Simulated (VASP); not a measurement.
# TiBe7O8 (P3m1) in VASP: a series of runs

The runs below take TiBe7O8 through single point, with PBEsol+U.

All numbers are computed with VASP 6.6.1; they aren't measurements. Logs are shortened: lines on timing, memory, paths and dates and some standing lists are left out, and cuts for length are marked.

**1. The structure**

Symmetry: P3m1, No. 156, trigonal system. The conventional cell has a = 5.397 Å, b = 5.397 Å, c = 4.378 Å, α = 90.00°, β = 90.00°, γ = 120.00°. Ti (site symmetry 3m) has 4 O at 1.91 to 1.98 Å as nearest neighbours. Around Be (site symmetry m) lie 4 O at 1.56 to 1.67 Å. Be (site symmetry m) is surrounded by 4 O at 1.56 to 1.65 Å. Around Be (site symmetry 3m) lie 4 O at 1.64 to 1.65 Å. O (site symmetry 3m) has 3 Be at 1.62 Å as nearest neighbours. O (site symmetry m) is surrounded by 4 Be at 1.64 to 1.65 Å. O (site symmetry m) is surrounded by 3 Be at 1.56 Å. O (site symmetry 3m) is surrounded by 4 Be at 1.65 to 1.67 Å.

**2. Single point, PBEsol+U, collinear spin, typed start**

INCAR

```
ALGO = Normal
EDIFF = 1E-6
ENCUT = 520
GGA = PS
ISIF = 2
ISMEAR = 0
ISPIN = 2
LASPH = T
LCHARG = T
LDAU = T
LDAUJ = 0 0 0
LDAUL = 2 -1 -1
LDAUPRINT = 1
LDAUTYPE = 2
LDAUU = 3 0 0
LELF = T
LMAXMIX = 4
LORBIT = 11
LREAL = Auto
LVHAR = T
LWAVE = F
MAGMOM = 2 0 0 0 0 0 0 0 0 0 0 0 0 0 0 0
NBANDS = 55
NELM = 150
PREC = Accurate
SIGMA = 0.05
```

KPOINTS

```
k-points
0
Gamma
  4 4 4
```

POSCAR

```
TiBe7O8
1.0
    5.3966032000      0.0000000000      0.0000000000
   -2.6983016000      4.6735954000      0.0000000000
    0.0000000000      0.0000000000      4.3776000000
Ti Be O
1 7 8
Direct
    0.1666666667      0.3333333333      0.0250078772
    0.1708964507      0.8354482253      0.9909409859
    0.6645517747      0.3291035493      0.9909409859
    0.6645517747      0.8354482253      0.9909409859
    0.3397240829      0.1602759171      0.5051566331
    0.3397240829      0.6794481658      0.5051566331
    0.8205518342      0.1602759171      0.5051566331
    0.8333333333      0.6666666667      0.4914454792
    0.1666666667      0.3333333333      0.4762251074
    0.1636412869      0.8318206435      0.3646772222
    0.6681793565      0.3363587131      0.3646772222
    0.6681793565      0.8318206435      0.3646772222
    0.3565142533      0.1434857467      0.8607297056
    0.3565142533      0.7130285066      0.8607297056
    0.7869714934      0.1434857467      0.8607297056
    0.8333333333      0.6666666667      0.8676078961
```

Potentials or basis: VASP PAW PBE potentials, release 64 (Ti_sv, Be, O).

Started as:

```bash
cat potpaw_PBE.64/Ti_sv/POTCAR potpaw_PBE.64/Be/POTCAR potpaw_PBE.64/O/POTCAR > POTCAR
mpirun -np 1 vasp_std > vasp.out
```

OUTCAR:

```text
EDIFF = 1E-6
   ENCUT = 520
   GGA = PS
   ISIF = 2
   ISMEAR = 0
   ISPIN = 2
   LASPH = T
   LORBIT = 11
   LREAL = Auto
   NELM = 150
   PREC = Accurate

 ion  position               nearest neighbor table
   1  0.167  0.333  0.025-  14 1.91  13 1.91  15 1.91   9 1.98   9 2.40   6 2.65   5 2.65   7 2.65

   2  0.171  0.835  0.991-  13 1.56  14 1.56  10 1.64  16 1.67
   3  0.665  0.329  0.991-  15 1.56  13 1.56  11 1.64  16 1.67
   4  0.665  0.835  0.991-  15 1.56  14 1.56  12 1.64  16 1.67
   5  0.340  0.160  0.505-  13 1.56   9 1.62  10 1.65  11 1.65   1 2.65
   6  0.340  0.679  0.505-  14 1.56   9 1.62  12 1.65  10 1.65   1 2.65
   7  0.821  0.160  0.505-  15 1.56   9 1.62  12 1.65  11 1.65   1 2.65
   8  0.833  0.667  0.491-  11 1.64  12 1.64  10 1.64  16 1.65
   9  0.167  0.333  0.476-   6 1.62   5 1.62   7 1.62   1 1.98   1 2.40
  10  0.164  0.832  0.365-   2 1.64   8 1.64   5 1.65   6 1.65
  11  0.668  0.336  0.365-   3 1.64   8 1.64   5 1.65   7 1.65
  12  0.668  0.832  0.365-   4 1.64   8 1.64   7 1.65   6 1.65
  13  0.357  0.143  0.861-   2 1.56   3 1.56   5 1.56   1 1.91
  14  0.357  0.713  0.861-   2 1.56   4 1.56   6 1.56   1 1.91
  15  0.787  0.143  0.861-   4 1.56   3 1.56   7 1.56   1 1.91
  16  0.833  0.667  0.868-   8 1.65   3 1.67   4 1.67   2 1.67

  LATTYP: Found a hexagonal cell.
 ALAT       =     5.3966032000
 C/A-ratio  =     0.8111769270

  Lattice vectors:

 A1 = (   5.3966032000,   0.0000000000,   0.0000000000)
 A2 = (  -2.6983016000,   4.6735954000,   0.0000000000)
 A3 = (   0.0000000000,   0.0000000000,   4.3776000000)

Analysis of symmetry for initial positions (statically):
=====================================================================
 Subroutine PRICEL returns:
 Original cell was already a primitive cell.

 Routine SETGRP: Setting up the symmetry group for a
 hexagonal supercell.

 Subroutine GETGRP returns: Found  6 space group operations
 (whereof  2 operations were pure point group operations)
 out of a pool of 24 trial point group operations.

The static configuration has the point symmetry C_1h.
 The point group associated with its full space group is C_3v.

Analysis of symmetry for dynamics (positions and initial velocities):
=====================================================================
 Subroutine PRICEL returns:
 Original cell was already a primitive cell.

 Routine SETGRP: Setting up the symmetry group for a
 hexagonal supercell.

 Subroutine GETGRP returns: Found  6 space group operations
 (whereof  2 operations were pure point group operations)
 out of a pool of 24 trial point group operations.

The dynamic configuration has the point symmetry C_1h.
 The point group associated with its full space group is C_3v.

[... 211 lines left out ...]
  free energy    TOTEN  =      -115.93074109 eV

  energy without entropy =     -115.93074109  energy(sigma->0) =     -115.93074109

 E-fermi :   9.8393     XC(G=0): -11.9289

 val. band max:        9.5815485289   @ k =   0.5000   0.0000   0.5000
 cond. band min:      11.0744454290   @ k =   0.0000   0.0000   0.0000
 fundamental gap:      1.4928969000
 Fermi energy:         9.8392928973

 spin component 1

 k-point     1 :       0.0000    0.0000    0.0000
  band No.  band energies     occupation
      1     -47.3262      1.00000
      2     -24.0349      1.00000
      3     -24.0349      1.00000
      4     -23.9853      1.00000
      5     -14.2954      1.00000
      6     -12.5322      1.00000
[... 665 lines left out ...]
     48      16.1464      0.00000
     49      16.7141      0.00000
 Fermi energy:         9.8392928973

 spin component 2

 k-point     1 :       0.0000    0.0000    0.0000
  band No.  band energies     occupation
      1     -45.8507      1.00000
      2     -22.6068      1.00000
      3     -22.5568      1.00000
      4     -22.5568      1.00000
      5     -14.2587      1.00000
      6     -12.5038      1.00000
[... 665 lines left out ...]
     48      16.5063      0.00000
     49      17.0955      0.00000
 [bands above 49 left out]

------------------------ aborting loop because EDIFF is reached ----------------------------------------

  FORCE on cell =-STRESS in cart. coord.  units (eV):
  Direction    XX          YY          ZZ          XY          YZ          ZX
  --------------------------------------------------------------------------------------
  -------------------------------------------------------------------------------------
  Total       19.9140682     19.9140676     17.3410025      0.0000000      0.0000000      0.0000000
  in kB      288.9767466    288.9767385    251.6385125      0.0000000      0.0000000      0.0000000
  external PRESSURE =     276.5306658 kB  Pullay stress =       0.0000000 kB

 VOLUME and BASIS-vectors are now :
 -----------------------------------------------------------------------------
  energy-cutoff  :      520.00
  volume of cell :      110.41
      direct lattice vectors                 reciprocal lattice vectors
     5.396603200  0.000000000  0.000000000     0.185301747  0.106984015  0.000000000
    -2.698301600  4.673595400  0.000000000     0.000000000  0.213968030  0.000000000
     0.000000000  0.000000000  4.377600000     0.000000000  0.000000000  0.228435673

 POSITION                                       TOTAL-FORCE (eV/Angst)
 -----------------------------------------------------------------------------------
      0.00000      1.55787      0.10947        -0.000000     -0.000000      0.129214
     -1.33203      3.90455      4.33794        -0.035823     -0.020682      0.036810
      2.69830      1.53810      4.33794        -0.000000      0.041365      0.036810
      1.33203      3.90455      4.33794         0.035823     -0.020682      0.036810
      1.40088      0.74906      2.21137         0.001310     -0.000756     -0.044229
      0.00000      3.17547      2.21137        -0.000000      0.001513     -0.044229
[... 8 lines left out ...]
      3.85981      0.67059      3.76793        -0.152221     -0.087885     -0.091099
      2.69830      3.11573      3.79804        -0.000000      0.000000     -0.010635
 -----------------------------------------------------------------------------------
    total drift:                                0.000002     -0.000002      0.009190

  FREE ENERGIE OF THE ION-ELECTRON SYSTEM (eV)
  ---------------------------------------------------
  free  energy   TOTEN  =      -115.9307410868 eV

  energy  without entropy=     -115.9307410868  energy(sigma->0) =     -115.93074109

 total charge

# of ion       s       p       d       tot
------------------------------------------
    1        2.196   6.191   2.354  10.740
    2        0.480   0.969   0.000   1.449
    3        0.480   0.969   0.000   1.449
    4        0.480   0.969   0.000   1.449
    5        0.460   0.910   0.000   1.370
    6        0.460   0.910   0.000   1.370
[... 8 lines left out ...]
   15        1.553   3.729   0.000   5.282
   16        1.537   3.632   0.000   5.169
--------------------------------------------------
tot         17.818  42.110   2.354  62.282

 magnetization (x)

# of ion       s       p       d       tot
------------------------------------------
    1        0.011   0.011   1.596   1.618
    2        0.001   0.006   0.000   0.007
    3        0.001   0.006   0.000   0.007
    4        0.001   0.006   0.000   0.007
    5        0.002   0.007   0.000   0.009
    6        0.002   0.007   0.000   0.009
[... 8 lines left out ...]
   15       -0.000   0.009   0.000   0.008
   16        0.000   0.001   0.000   0.002
--------------------------------------------------
tot          0.022   0.097   1.596   1.716
```

stdout:

```text
POSCAR found type information on POSCAR TiBeO
 POSCAR found :  3 types and      16 ions
 scaLAPACK will be used
 -----------------------------------------------------------------------------
|                                                                             |
|                                                                             |
|     You enforced a specific xc type in the INCAR file but a different       |
|     I HOPE YOU KNOW WHAT YOU ARE DOING!                                     |
|                                                                             |
 -----------------------------------------------------------------------------

 LDA part: xc-table for (Slater+PW92), standard interpolation
 POSCAR, INCAR and KPOINTS ok, starting setup
 FFT: planning ... GRIDC
 FFT: planning ... GRID_SOFT
 FFT: planning ... GRID
 WAVECAR not read
 entering main loop
```

It took 3.1 min on 1 thread of AMD EPYC 9R45 (Zen 5), shared host; peak memory 0.29 GiB.

Results:

```
Free energy                                           : -115.9307 eV
Pressure                                              : 27.7 GPa
Largest force                                         : 0.198 eV/Å
Band gap on the k mesh                                : 1.49 eV, indirect (least direct gap 1.81 eV)
Net moment                                            : 2.00 μB per cell
Site moments                                          : Ti +1.62; Be +0.01, +0.00; O +0.01, +0.00 μB
Valence electrons inside the program's atomic spheres : Ti 10.74; Be 1.45, 1.37, 1.30; O 5.21, 5.19, 5.28, 5.17
```

Forces in eV/Å, atoms in the order of the input:
```
Ti   0.000  0.000  0.129
Be  -0.036 -0.021  0.037
Be   0.000  0.041  0.037
Be   0.036 -0.021  0.037
Be   0.001 -0.001 -0.044
Be   0.000  0.002 -0.044
Be  -0.001 -0.001 -0.044
Be   0.000  0.000 -0.019
O    0.000  0.000  0.176
O    0.007  0.004  0.007
O    0.000 -0.009  0.007
O   -0.007  0.004  0.007
O    0.152 -0.088 -0.091
O    0.000  0.176 -0.091
O   -0.152 -0.088 -0.091
O    0.000  0.000 -0.011
```

Stress tensor (GPa, compression positive):
```
28.90  0.00  0.00
 0.00 28.90  0.00
 0.00  0.00 25.16
```

Eigenvalues of the final occupation matrices:
```csv
site,spin,trace,eigenvalues
site 1 d,1,2.00,0.11 0.13 0.13 0.81 0.81
site 1 d,2,0.39,0.03 0.03 0.10 0.12 0.12
```

Caveat: the PAW data sets were made with another functional, which shifts forces and pressure a little. The state reached can hang on the start; a lower one may exist.

(Part 1 of 2 ends here.)
